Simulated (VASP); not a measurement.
# CaGa2 (P6_3/mmc) in VASP: single point with PBEsol

Aim: the single point of CaGa2 with PBEsol.

Program: VASP 6.6.1. These are calculated values, not measurements. Logs are shortened: lines on timing, memory, paths and dates and some standing lists are left out, and cuts for length are marked.

## 1. The cell of the first run

The structure is hexagonal, space group P6_3/mmc (No. 194). The conventional cell has a = 4.443 Å, b = 4.443 Å, c = 7.388 Å, α = 90.00°, β = 90.00°, γ = 120.00°. Within 3.9 Å of Ca (site symmetry -6m2) lie 12 Ga at 2.99 to 3.35 Å and 2 Ca at 3.69 Å. Ga (site symmetry 3m) has 4 Ga at 2.64 to 3.07 Å and 6 Ca at 2.99 to 3.35 Å within 3.5 Å.

## 2. Single point, PBEsol

Contents of INCAR:

```
SYSTEM = CaGa2
PREC = Accurate ; ENCUT = 520
EDIFF = 1E-6 ; ISMEAR = -1
SIGMA = 0.1 ; LREAL = .FALSE.
LASPH = .TRUE. ; NELM = 60
ALGO = Normal ; ISIF = 2
LWAVE = .FALSE. ; LCHARG = .TRUE.
GGA = PS ; LELF = .TRUE.
LVHAR = .TRUE. ; NBANDS = 45
```

Contents of KPOINTS:

```
regular mesh
0
G
  5 5 3
  0 0 0
```

Contents of POSCAR:

```
CaGa2
1.0
    4.4432618000      0.0000000000      0.0000000000
   -2.2216309000      3.8479775900      0.0000000000
    0.0000000000      0.0000000000      7.3876643900
Ca Ga
2 4
Direct
    0.0000000000      0.0000000000      0.2500000000
    0.0000000000      0.0000000000      0.7500000000
    0.3333333300      0.6666666700      0.0425257300
    0.6666666700      0.3333333300      0.5425257300
    0.6666666700      0.3333333300      0.9574742700
    0.3333333300      0.6666666700      0.4574742700
```

Potentials or basis: VASP PAW PBE potentials, release 64 (Ca_sv, Ga_d).

On the command line:

```
$ cat potpaw_PBE.64/Ca_sv/POTCAR potpaw_PBE.64/Ga_d/POTCAR > POTCAR
$ mpirun -np 1 vasp_std > vasp.out
```

OUTCAR:

```text
SYSTEM = CaGa2
   PREC = Accurate
   ENCUT = 520
   EDIFF = 1E-6
   ISMEAR = -1
   LREAL = .FALSE.
   LASPH = .TRUE.
   NELM = 60
   ISIF = 2
   GGA = PS

 ion  position               nearest neighbor table
   1  0.000  0.000  0.250-   3 2.99   6 2.99   3 2.99   6 2.99   3 2.99   6 2.99
   2  0.000  0.000  0.750-   4 2.99   5 2.99   4 2.99   5 2.99   4 2.99   5 2.99
   3  0.333  0.667  0.043-   5 2.64   5 2.64   5 2.64   1 2.99   1 2.99   1 2.99
   4  0.667  0.333  0.543-   6 2.64   6 2.64   6 2.64   2 2.99   2 2.99   2 2.99
   5  0.667  0.333  0.957-   3 2.64   3 2.64   3 2.64   2 2.99   2 2.99   2 2.99
   6  0.333  0.667  0.457-   4 2.64   4 2.64   4 2.64   1 2.99   1 2.99   1 2.99

  LATTYP: Found a hexagonal cell.
 ALAT       =     4.4432618000
 C/A-ratio  =     1.6626669151

  Lattice vectors:

 A1 = (   4.4432618000,   0.0000000000,   0.0000000000)
 A2 = (  -2.2216309000,   3.8479775900,   0.0000000000)
 A3 = (   0.0000000000,   0.0000000000,   7.3876643900)

Analysis of symmetry for initial positions (statically):
=====================================================================
 Subroutine PRICEL returns:
 Original cell was already a primitive cell.

 Routine SETGRP: Setting up the symmetry group for a
 hexagonal supercell.

 Subroutine GETGRP returns: Found 24 space group operations
 (whereof 12 operations were pure point group operations)
 out of a pool of 24 trial point group operations.

The static configuration has the point symmetry D_3d.
 The point group associated with its full space group is D_6h.

Analysis of symmetry for dynamics (positions and initial velocities):
=====================================================================
 Subroutine PRICEL returns:
 Original cell was already a primitive cell.

 Routine SETGRP: Setting up the symmetry group for a
 hexagonal supercell.

 Subroutine GETGRP returns: Found 24 space group operations
 (whereof 12 operations were pure point group operations)
 out of a pool of 24 trial point group operations.

The dynamic configuration has the point symmetry D_3d.
 The point group associated with its full space group is D_6h.

 Subroutine INISYM returns: Found 24 space group operations
 (whereof 12 operations are pure point group operations),
 and found     1 'primitive' translations

----------------------------------------------------------------------------------------

                                     Primitive cell

  volume of cell :     126.3111

  direct lattice vectors                    reciprocal lattice vectors
     4.443261800  0.000000000  0.000000000     0.225059887  0.129938387  0.000000000
    -2.221630900  3.847977590  0.000000000     0.000000000  0.259876773  0.000000000
     0.000000000  0.000000000  7.387664390     0.000000000  0.000000000  0.135360778

  length of vectors
     4.443261800  4.443261796  7.387664390     0.259876773  0.259876773  0.135360778

  position of ions in fractional coordinates (direct lattice)
     0.000000000  0.000000000  0.250000000
     0.000000000  0.000000000  0.750000000
     0.333333330  0.666666670  0.042525730
     0.666666670  0.333333330  0.542525730
     0.666666670  0.333333330  0.957474270
     0.333333330  0.666666670  0.457474270

  ion indices of the primitive-cell ions
   primitive index   ion index
                 1           1
                 2           2
                 3           3
                 4           4
                 5           5
                 6           6

----------------------------------------------------------------------------------------

 KPOINTS: regular mesh

Automatic generation of k-mesh.
 Grid dimensions read from file:
 generate k-points for:    5    5    3

 Generating k-lattice:

  Cartesian coordinates                     Fractional coordinates (reciprocal lattice)
     0.045011977  0.025987677  0.000000000     0.200000000  0.000000000  0.000000000
     0.000000000  0.051975355  0.000000000     0.000000000  0.200000000  0.000000000
     0.000000000  0.000000000  0.045120259     0.000000000  0.000000000  0.333333333

  Length of vectors
     0.051975355  0.051975355  0.045120259

  Shift w.r.t. Gamma in fractional coordinates (k-lattice)
     0.000000000  0.000000000  0.000000000

 Subroutine IBZKPT returns following result:
 ===========================================

 Found     10 irreducible k-points:

 Following reciprocal coordinates:
            Coordinates               Weight
  0.000000  0.000000  0.000000      1.000000
  0.200000 -0.000000  0.000000      6.000000
  0.400000 -0.000000  0.000000      6.000000
  0.200000  0.200000  0.000000      6.000000
  0.400000  0.200000  0.000000      6.000000
  0.000000  0.000000  0.333333      2.000000
  0.200000 -0.000000  0.333333     12.000000
  0.400000 -0.000000  0.333333     12.000000
  0.200000  0.200000  0.333333     12.000000
  0.400000  0.200000  0.333333     12.000000
   k-points           NKPTS =     10   k-points in BZ     NKDIM =     10   number of bands    NBANDS=     45
   number of dos      NEDOS =    301   number of ions     NIONS =      6
   total plane-waves  NPLWV =  72576
   dimension x,y,z NGX =    36 NGY =   36 NGZ =   56
   dimension x,y,z NGXF=    72 NGYF=   72 NGZF=  112
   ions per type =               2   4
   NGX,Y,Z   is equivalent  to a cutoff of  13.47, 13.47, 12.60 a.u.
   NGXF,Y,Z  is equivalent  to a cutoff of  26.94, 26.94, 25.20 a.u.
 SYSTEM =  CaGa2
   PREC   = accura    normal or accurate (medium, high low for compatibility)
   ISTART =      0    job   : 0-new  1-cont  2-samecut
   ICHARG =      2    charge: 1-file 2-atom 10-const
   ISPIN  =      1    spin polarized calculation?
   LNONCOLLINEAR =      F non collinear calculations
   LSORBIT =      F    spin-orbit coupling
   LASPH  =      T    aspherical Exc in radial PAW
   ENCUT  =  520.0 eV  38.22 Ry    6.18 a.u.   8.26  8.26 13.74*2*pi/ulx,y,z
   NELM   =     60;   NELMIN=  2; NELMDL= -5     # of ELM steps
   EDIFF  = 0.1E-05   stopping-criterion for ELM
   LREAL  =      F    real-space projection
   EDIFFG = 0.1E-04   stopping-criterion for IOM
   NSW    =      0    number of steps for IOM
   IBRION =     -1    ionic relax: 0-MD 1-quasi-New 2-CG
   NFREE  =      0    steps in history (QN), initial steepest desc. (CG)
   ISIF   =      2    stress and relaxation
   ISYM   =      2    0-nonsym 1-usesym 2-fastsym
   POTIM  = 0.5000    time-step for ionic-motion
   TEBEG  =    0.0;   TEEND  =   0.0 temperature during run
   PSTRESS=    0.0 pullay stress
   NELECT =      72.0000    total number of electrons
   NUPDOWN=      -1.0000    fix difference up-down
   EMIN   =  10.00;   EMAX   =-10.00  energy-range for DOS
   EFERMI =   0.00;   METHOD = LEGACY
   ISMEAR =    -1;   SIGMA  =   0.10  broadening in eV -4-tet -1-fermi 0-gaus
   EFERMI_NEDOS =   21; number of points for ismear=-14 and -15
   IALGO  =     38    algorithm
   IMIX   =      4    mixing-type and parameters
     AMIX     =   0.40;   BMIX     =  1.00
     AMIX_MAG =   1.60;   BMIX_MAG =  1.00
  volume/ion in A,a.u.               =      21.05       142.06
  Fermi-wavevector in a.u.,A,eV,Ry     =   1.357392  2.565098 25.068894  1.842512
  Thomas-Fermi vector in A             =   2.484314
   LORBIT       =      0    0 simple, 1 ext, 2 COOP (PROOUT), +10 PAW based schemes
   GGA     = PS    functional components
   LHFCALC =     F    Hartree Fock is set to
   AEXX    =    0.0000 exact exchange contribution
   IVDW    =     0    specifies the selected vdW correction
   LEPSILON=     F    determine dielectric tensor
   LRPA    =     F    only Hartree local field effects (RPA)
 non-spin polarized calculation
  energy-cutoff  :      520.00
  volume of cell :      126.31
 maximum number of plane-waves:      3416
 NGX is ok and might be reduce to    36
   NGX = 17   NGY = 17   NGZ = 27

 number of electron      72.0000024 magnetization

 Free energy of the ion-electron system (eV)
  ---------------------------------------------------
  ext. energy  EPLUGINS =         0.00000000
  ---------------------------------------------------
  free energy    TOTEN  =       -20.93742261 eV

  energy without entropy =      -20.89418802  energy(sigma->0) =      -20.91580531

 E-fermi :   4.7271     XC(G=0): -10.4486

 val. band max:        4.7204904363   @ k =   0.4000  -0.0000   0.0000
 cond. band min:       4.7641025397   @ k =   0.0000   0.0000   0.3333
 fundamental gap:      0.0436121034
 Fermi energy:         4.7271250022

 k-point     1 :       0.0000    0.0000    0.0000
  band No.  band energies     occupation
      1     -35.9153      2.00000
      2     -35.9037      2.00000
      3     -17.1794      2.00000
      4     -17.0528      2.00000
      5     -17.0528      2.00000
      6     -17.0336      2.00000
[... 37 lines left out ...]
     44       8.0425      0.00000
     45       8.1522      0.00000

 k-point     2 :       0.2000   -0.0000    0.0000
  band No.  band energies     occupation
      1     -35.9145      2.00000
      2     -35.9030      2.00000
      3     -17.1747      2.00000
      4     -17.0699      2.00000
      5     -17.0561      2.00000
      6     -17.0474      2.00000
[... 37 lines left out ...]
     44       8.2165      0.00000
     45       8.8702      0.00000

 k-point     3 :       0.4000   -0.0000    0.0000
  band No.  band energies     occupation
      1     -35.9133      2.00000
      2     -35.9019      2.00000
      3     -17.1672      2.00000
      4     -17.0972      2.00000
      5     -17.0696      2.00000
      6     -17.0616      2.00000
[... 37 lines left out ...]
     44       8.7416      0.00000
     45       9.6553      0.00000

 k-point     4 :       0.2000    0.2000    0.0000
  band No.  band energies     occupation
      1     -35.9135      2.00000
      2     -35.9021      2.00000
      3     -17.1686      2.00000
      4     -17.0874      2.00000
      5     -17.0655      2.00000
      6     -17.0616      2.00000
[... 37 lines left out ...]
     44       8.8708      0.00000
     45       9.5856      0.00000

 k-point     5 :       0.4000    0.2000    0.0000
  band No.  band energies     occupation
      1     -35.9129      2.00000
      2     -35.9016      2.00000
      3     -17.1649      2.00000
      4     -17.0955      2.00000
      5     -17.0740      2.00000
      6     -17.0683      2.00000
[... 37 lines left out ...]
     44       9.1020      0.00000
     45       9.3002      0.00000

 k-point     6 :       0.0000    0.0000    0.3333
  band No.  band energies     occupation
      1     -35.9124      2.00000
      2     -35.9066      2.00000
      3     -17.1376      2.00000
      4     -17.0526      2.00000
      5     -17.0480      2.00000
      6     -17.0480      2.00000
[... 37 lines left out ...]
     44       8.4004      0.00000
     45       8.4056      0.00000

 k-point     7 :       0.2000   -0.0000    0.3333
  band No.  band energies     occupation
      1     -35.9116      2.00000
      2     -35.9059      2.00000
      3     -17.1338      2.00000
      4     -17.0647      2.00000
      5     -17.0530      2.00000
      6     -17.0514      2.00000
[... 37 lines left out ...]
     44       8.5328      0.00000
     45       9.1293      0.00000

 k-point     8 :       0.4000   -0.0000    0.3333
  band No.  band energies     occupation
      1     -35.9104      2.00000
      2     -35.9048      2.00000
      3     -17.1276      2.00000
      4     -17.0903      2.00000
      5     -17.0765      2.00000
      6     -17.0570      2.00000
[... 37 lines left out ...]
     44       8.8316      0.00000
     45       9.0031      0.00000

 k-point     9 :       0.2000    0.2000    0.3333
  band No.  band energies     occupation
      1     -35.9107      2.00000
      2     -35.9050      2.00000
      3     -17.1288      2.00000
      4     -17.0812      2.00000
      5     -17.0684      2.00000
      6     -17.0602      2.00000
[... 37 lines left out ...]
     44       8.7860      0.00000
     45       9.0943      0.00000

 k-point    10 :       0.4000    0.2000    0.3333
  band No.  band energies     occupation
      1     -35.9101      2.00000
      2     -35.9044      2.00000
      3     -17.1257      2.00000
      4     -17.0889      2.00000
      5     -17.0760      2.00000
      6     -17.0678      2.00000
[... 37 lines left out ...]
     44       8.8063      0.00000
     45       9.3068      0.00000

------------------------ aborting loop because EDIFF is reached ----------------------------------------

  FORCE on cell =-STRESS in cart. coord.  units (eV):
  Direction    XX          YY          ZZ          XY          YZ          ZX
  --------------------------------------------------------------------------------------
  -------------------------------------------------------------------------------------
  Total       -0.7995511     -0.7995511     -1.6349201      0.0000000     -0.0000000      0.0000000
  in kB      -10.1418046    -10.1418046    -20.7379351      0.0000000     -0.0000000      0.0000000
  external PRESSURE =     -13.6738481 kB  Pullay stress =       0.0000000 kB

 VOLUME and BASIS-vectors are now :
 -----------------------------------------------------------------------------
  energy-cutoff  :      520.00
  volume of cell :      126.31
      direct lattice vectors                 reciprocal lattice vectors
     4.443261800  0.000000000  0.000000000     0.225059887  0.129938387  0.000000000
    -2.221630900  3.847977590  0.000000000     0.000000000  0.259876773  0.000000000
     0.000000000  0.000000000  7.387664390     0.000000000  0.000000000  0.135360778

 POSITION                                       TOTAL-FORCE (eV/Angst)
 -----------------------------------------------------------------------------------
      0.00000      0.00000      1.84692         0.000000     -0.000000      0.000000
      0.00000      0.00000      5.54075         0.000000      0.000000     -0.000000
     -0.00000      2.56532      0.31417         0.000000      0.000000     -0.015126
      2.22163      1.28266      4.00800         0.000000      0.000000     -0.015126
      2.22163      1.28266      7.07350         0.000000     -0.000000      0.015126
     -0.00000      2.56532      3.37967        -0.000000      0.000000      0.015126
 -----------------------------------------------------------------------------------
    total drift:                               -0.000000      0.000000      0.000000

  FREE ENERGIE OF THE ION-ELECTRON SYSTEM (eV)
  ---------------------------------------------------
  free  energy   TOTEN  =       -20.9374226080 eV

  energy  without entropy=      -20.8941880200  energy(sigma->0) =      -20.91580531
```

It took 59 s on 1 thread of AMD EPYC 7R13 (Zen 3), shared host; peak memory 0.23 GiB.

Results:

| Quantity | Value |
| --- | --- |
| Free energy | -20.9374 eV |
| Pressure | -1.4 GPa |
| Largest force | 0.015 eV/Å |
| Band gap on the k mesh | zero (band 36 reaches 5.51 eV, above the bottom of band 37 at 4.72 eV) |

Forces on the atoms (eV/Å):
```
Ca   0.000  0.000  0.000
Ca   0.000  0.000  0.000
Ga   0.000  0.000 -0.015
Ga   0.000  0.000 -0.015
Ga   0.000  0.000  0.015
Ga   0.000  0.000  0.015
```

Stress tensor (GPa, compression positive):
```
-1.01  0.00  0.00
 0.00 -1.01  0.00
 0.00  0.00 -2.07
```

Levels at points of the mesh, in eV from the Fermi level:
```
           k point  band 33  band 34  band 35  band 36  band 37  band 38  band 39  band 40
(0.00, 0.00, 0.00)    -1.07     0.08     0.51     0.79     0.92     0.92     1.12     1.12
```

Caveat: the PAW data sets were made with another functional, which shifts forces and pressure a little.
